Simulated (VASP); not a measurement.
# LaP (Fm-3m) in VASP: single point with PBE

Aim: the single point of LaP with PBE.

Program: VASP 6.6.1. These are calculated values, not measurements. Logs are shortened: lines on timing, memory, paths and dates and some standing lists are left out, and cuts for length are marked.

## 1. Starting point

The structure is cubic, space group Fm-3m (No. 225). Conventional cell: a = 6.025 Å, b = 6.025 Å, c = 6.025 Å, α = 90.00°, β = 90.00°, γ = 90.00°. La (site symmetry m-3m) is surrounded by 6 P at 3.01 Å. Around P (site symmetry m-3m) lie 6 La at 3.01 Å.

## 2. Single point, PBE

File INCAR:

```
SYSTEM = LaP
PREC = Accurate
ENCUT = 520
EDIFF = 1E-6
ISMEAR = -1
SIGMA = 0.02
LREAL = .False.
LASPH = .True.
NELM = 100
ALGO = Normal
ISIF = 2
LWAVE = .False.
LCHARG = .False.
GGA = PE
NBANDS = 15
```

File KPOINTS:

```
Automatic mesh
0
Gamma
  8 8 8
  0 0 0
```

File POSCAR:

```
LaP
1.0
    0.0000000000      3.0125000000      3.0125000000
    3.0125000000      0.0000000000      3.0125000000
    3.0125000000      3.0125000000      0.0000000000
La P
1 1
Direct
    0.0000000000      0.0000000000      0.0000000000
    0.5000000000      0.5000000000      0.5000000000
```

Potentials or basis: VASP PAW PBE potentials, release 64 (La, P).

The run is started by

```
> cat potpaw_PBE.64/La/POTCAR potpaw_PBE.64/P/POTCAR > POTCAR
> mpirun -np 1 vasp_std > vasp.out
```

OUTCAR:

```text
SYSTEM = LaP
   PREC = Accurate
   ENCUT = 520
   EDIFF = 1E-6
   ISMEAR = -1
   LREAL = .False.
   LASPH = .True.
   NELM = 100
   ISIF = 2
   GGA = PE

 ion  position               nearest neighbor table
   1  0.000  0.000  0.000-   2 3.01   2 3.01   2 3.01   2 3.01   2 3.01   2 3.01
   2  0.500  0.500  0.500-   1 3.01   1 3.01   1 3.01   1 3.01   1 3.01   1 3.01

  LATTYP: Found a face centered cubic cell.
 ALAT       =     6.0250000000

  Lattice vectors:

 A1 = (   0.0000000000,   3.0125000000,   3.0125000000)
 A2 = (   3.0125000000,   0.0000000000,   3.0125000000)
 A3 = (   3.0125000000,   3.0125000000,   0.0000000000)

Analysis of symmetry for initial positions (statically):
=====================================================================
 Subroutine PRICEL returns:
 Original cell was already a primitive cell.

 Routine SETGRP: Setting up the symmetry group for a
 face centered cubic supercell.

 Subroutine GETGRP returns: Found 48 space group operations
 (whereof 48 operations were pure point group operations)
 out of a pool of 48 trial point group operations.

The static configuration has the point symmetry O_h .

Analysis of symmetry for dynamics (positions and initial velocities):
=====================================================================
 Subroutine PRICEL returns:
 Original cell was already a primitive cell.

 Routine SETGRP: Setting up the symmetry group for a
 face centered cubic supercell.

 Subroutine GETGRP returns: Found 48 space group operations
 (whereof 48 operations were pure point group operations)
 out of a pool of 48 trial point group operations.

The dynamic configuration has the point symmetry O_h .

 Subroutine INISYM returns: Found 48 space group operations
 (whereof 48 operations are pure point group operations),
 and found     1 'primitive' translations

----------------------------------------------------------------------------------------

                                     Primitive cell

  volume of cell :      54.6778

  direct lattice vectors                    reciprocal lattice vectors
     0.000000000  3.012500000  3.012500000    -0.165975104  0.165975104  0.165975104
     3.012500000  0.000000000  3.012500000     0.165975104 -0.165975104  0.165975104
     3.012500000  3.012500000  0.000000000     0.165975104  0.165975104 -0.165975104

  length of vectors
     4.260318357  4.260318357  4.260318357     0.287477312  0.287477312  0.287477312

  position of ions in fractional coordinates (direct lattice)
     0.000000000  0.000000000  0.000000000
     0.500000000  0.500000000  0.500000000

  ion indices of the primitive-cell ions
   primitive index   ion index
                 1           1
                 2           2

----------------------------------------------------------------------------------------

 KPOINTS: Automatic mesh

Automatic generation of k-mesh.
 Grid dimensions read from file:
 generate k-points for:    8    8    8

 Generating k-lattice:

  Cartesian coordinates                     Fractional coordinates (reciprocal lattice)
    -0.020746888  0.020746888  0.020746888     0.125000000  0.000000000  0.000000000
     0.020746888 -0.020746888  0.020746888     0.000000000  0.125000000  0.000000000
     0.020746888  0.020746888 -0.020746888     0.000000000  0.000000000  0.125000000

  Length of vectors
     0.035934664  0.035934664  0.035934664

  Shift w.r.t. Gamma in fractional coordinates (k-lattice)
     0.000000000  0.000000000  0.000000000

 Subroutine IBZKPT returns following result:
 ===========================================

 Found     29 irreducible k-points:

 Following reciprocal coordinates:
            Coordinates               Weight
  0.000000  0.000000  0.000000      1.000000
  0.125000  0.000000  0.000000      8.000000
  0.250000  0.000000  0.000000      8.000000
  0.375000  0.000000  0.000000      8.000000
  0.500000  0.000000  0.000000      4.000000
  0.125000  0.125000  0.000000      6.000000
[... 16 lines left out ...]
  0.500000  0.250000  0.125000     48.000000
 -0.375000  0.250000  0.125000     24.000000
 [... further k-points ...]
   k-points           NKPTS =     29   k-points in BZ     NKDIM =     29   number of bands    NBANDS=     15
   number of dos      NEDOS =    301   number of ions     NIONS =      2
   total plane-waves  NPLWV =  32768
   dimension x,y,z NGX =    32 NGY =   32 NGZ =   32
   dimension x,y,z NGXF=    64 NGYF=   64 NGZF=   64
   ions per type =               1   1
   NGX,Y,Z   is equivalent  to a cutoff of  12.49, 12.49, 12.49 a.u.
   NGXF,Y,Z  is equivalent  to a cutoff of  24.97, 24.97, 24.97 a.u.
 SYSTEM =  LaP
   PREC   = accura    normal or accurate (medium, high low for compatibility)
   ISTART =      0    job   : 0-new  1-cont  2-samecut
   ICHARG =      2    charge: 1-file 2-atom 10-const
   ISPIN  =      1    spin polarized calculation?
   LNONCOLLINEAR =      F non collinear calculations
   LSORBIT =      F    spin-orbit coupling
   LASPH  =      T    aspherical Exc in radial PAW
   ENCUT  =  520.0 eV  38.22 Ry    6.18 a.u.   7.92  7.92  7.92*2*pi/ulx,y,z
   NELM   =    100;   NELMIN=  2; NELMDL= -5     # of ELM steps
   EDIFF  = 0.1E-05   stopping-criterion for ELM
   LREAL  =      F    real-space projection
[... 7 lines left out ...]
   TEBEG  =    0.0;   TEEND  =   0.0 temperature during run
   PSTRESS=    0.0 pullay stress
   NELECT =      16.0000    total number of electrons
   NUPDOWN=      -1.0000    fix difference up-down
   EMIN   =  10.00;   EMAX   =-10.00  energy-range for DOS
   EFERMI =   0.00;   METHOD = LEGACY
   ISMEAR =    -1;   SIGMA  =   0.02  broadening in eV -4-tet -1-fermi 0-gaus
   EFERMI_NEDOS =   21; number of points for ismear=-14 and -15
   IALGO  =     38    algorithm
   IMIX   =      4    mixing-type and parameters
     AMIX     =   0.40;   BMIX     =  1.00
     AMIX_MAG =   1.60;   BMIX_MAG =  1.00
  volume/ion in A,a.u.               =      27.34       184.49
  Fermi-wavevector in a.u.,A,eV,Ry     =   1.086870  2.053887 16.072390  1.181287
  Thomas-Fermi vector in A             =   2.223017
   LORBIT       =      0    0 simple, 1 ext, 2 COOP (PROOUT), +10 PAW based schemes
   GGA     = PE    functional components
   LHFCALC =     F    Hartree Fock is set to
   AEXX    =    0.0000 exact exchange contribution
   IVDW    =     0    specifies the selected vdW correction
   LEPSILON=     F    determine dielectric tensor
   LRPA    =     F    only Hartree local field effects (RPA)
 non-spin polarized calculation
  energy-cutoff  :      520.00
  volume of cell :       54.68
 maximum number of plane-waves:      1480
   NGX = 15   NGY = 15   NGZ = 15

 number of electron      15.9999999 magnetization

 Free energy of the ion-electron system (eV)
  ---------------------------------------------------
  ext. energy  EPLUGINS =         0.00000000
  ---------------------------------------------------
  free energy    TOTEN  =       -13.44762495 eV

  energy without entropy =      -13.44753815  energy(sigma->0) =      -13.44758155

 E-fermi :   6.4760     XC(G=0):  -9.7017

 val. band max:        6.3865718171   @ k =   0.5000   0.5000   0.0000
 cond. band min:       6.5627050652   @ k =   0.0000   0.0000   0.0000
 fundamental gap:      0.1761332481
 Fermi energy:         6.4760298157

 k-point     1 :       0.0000    0.0000    0.0000
  band No.  band energies     occupation
      1     -25.2979      2.00000
      2      -8.8192      2.00000
      3      -8.8192      2.00000
      4      -8.8192      2.00000
      5      -2.6970      2.00000
      6       6.5627      0.02590
      7       6.5627      0.02590
      8       6.5627      0.02590
      9       8.2645      0.00000
     10       8.2645      0.00000
     11       8.2645      0.00000
     12       9.1092      0.00000
     13       9.1092      0.00000
     14       9.1382      0.00000
     15       9.6998      0.00000

 k-point     2 :       0.1250    0.0000    0.0000
  band No.  band energies     occupation
      1     -25.2909      2.00000
      2      -8.9324      2.00000
      3      -8.8267      2.00000
      4      -8.8267      2.00000
      5      -2.4900      2.00000
      6       5.8900      2.00000
      7       6.1359      2.00000
      8       6.1359      2.00000
      9       8.2696      0.00000
     10       8.4719      0.00000
     11       8.4719      0.00000
     12       9.3337      0.00000
     13       9.3404      0.00000
     14       9.3404      0.00000
     15       9.7017      0.00000

 k-point     3 :       0.2500    0.0000    0.0000
  band No.  band energies     occupation
      1     -25.2738      2.00000
      2      -9.1855      2.00000
      3      -8.8448      2.00000
      4      -8.8448      2.00000
      5      -1.9860      2.00000
      6       4.7304      2.00000
      7       5.4537      2.00000
      8       5.4537      2.00000
      9       8.4049      0.00000
     10       8.9084      0.00000
     11       8.9084      0.00000
     12       9.4983      0.00000
     13       9.4983      0.00000
     14       9.5448      0.00000
     15       9.7063      0.00000
[... 343 lines left out ...]
 k-point    23 :       0.5000    0.2500    0.1250
  band No.  band energies     occupation
      1     -25.2476      2.00000
      2      -9.3356      2.00000
      3      -9.0104      2.00000
      4      -8.9061      2.00000
      5      -1.6722      2.00000
      6       4.1523      2.00000
      7       5.0847      2.00000
      8       5.4631      2.00000
      9       8.3404      0.00000
     10       9.2555      0.00000
     11       9.3104      0.00000
     12       9.4601      0.00000
     13       9.5424      0.00000
     14       9.6221      0.00000
     15       9.6873      0.00000

 k-point    24 :      -0.3750    0.2500    0.1250
  band No.  band energies     occupation
      1     -25.2419      2.00000
      2      -9.3836      2.00000
      3      -9.0233      2.00000
      4      -8.9255      2.00000
      5      -1.5869      2.00000
      6       4.0774      2.00000
      7       5.1199      2.00000
      8       5.1839      2.00000
      9       8.8244      0.00000
     10       9.0050      0.00000
     11       9.3511      0.00000
     12       9.4925      0.00000
     13       9.5464      0.00000
     14       9.6344      0.00000
     15       9.6786      0.00000

 [... further k-points ...]

------------------------ aborting loop because EDIFF is reached ----------------------------------------

  FORCE on cell =-STRESS in cart. coord.  units (eV):
  Direction    XX          YY          ZZ          XY          YZ          ZX
  --------------------------------------------------------------------------------------
  -------------------------------------------------------------------------------------
  Total        0.3186447      0.3186447      0.3186447      0.0000000      0.0000000     -0.0000000
  in kB        9.3369720      9.3369720      9.3369720      0.0000000      0.0000000     -0.0000000
  external PRESSURE =       9.3369720 kB  Pullay stress =       0.0000000 kB

 VOLUME and BASIS-vectors are now :
 -----------------------------------------------------------------------------
  energy-cutoff  :      520.00
  volume of cell :       54.68
      direct lattice vectors                 reciprocal lattice vectors
     0.000000000  3.012500000  3.012500000    -0.165975104  0.165975104  0.165975104
     3.012500000  0.000000000  3.012500000     0.165975104 -0.165975104  0.165975104
     3.012500000  3.012500000  0.000000000     0.165975104  0.165975104 -0.165975104

 POSITION                                       TOTAL-FORCE (eV/Angst)
 -----------------------------------------------------------------------------------
      0.00000      0.00000      0.00000        -0.000000     -0.000000      0.000000
      3.01250      3.01250      3.01250         0.000000      0.000000     -0.000000
 -----------------------------------------------------------------------------------
    total drift:                                0.000000     -0.000000     -0.000000

  FREE ENERGIE OF THE ION-ELECTRON SYSTEM (eV)
  ---------------------------------------------------
  free  energy   TOTEN  =       -13.4476249473 eV

  energy  without entropy=      -13.4475381545  energy(sigma->0) =      -13.44758155
```

It took 24 s on 1 thread of Intel Xeon Platinum 8559C (Emerald Rapids), shared host; peak memory 0.19 GiB.

Results:

- Free energy: -13.4476 eV
- Pressure: 0.9 GPa
- Band gap on the k mesh: none (metal or under the smearing width)

Levels at points of the mesh, in eV from the Fermi level:
```tsv
k point	band 4	band 5	band 6	band 7	band 8	band 9	band 10	band 11	band 12	band 13
(0.00, 0.00, 0.00)	-15.30	-9.17	0.09	0.09	0.09	1.79	1.79	1.79	2.63	2.63
(0.50, 0.00, 0.00)	-15.35	-7.69	-3.05	-1.68	-1.68	2.51	2.80	2.80	3.08	3.08
(0.50, 0.50, 0.00)	-15.49	-8.80	-0.91	-0.13	-0.13	-0.09	2.94	2.98	3.05	3.05
```
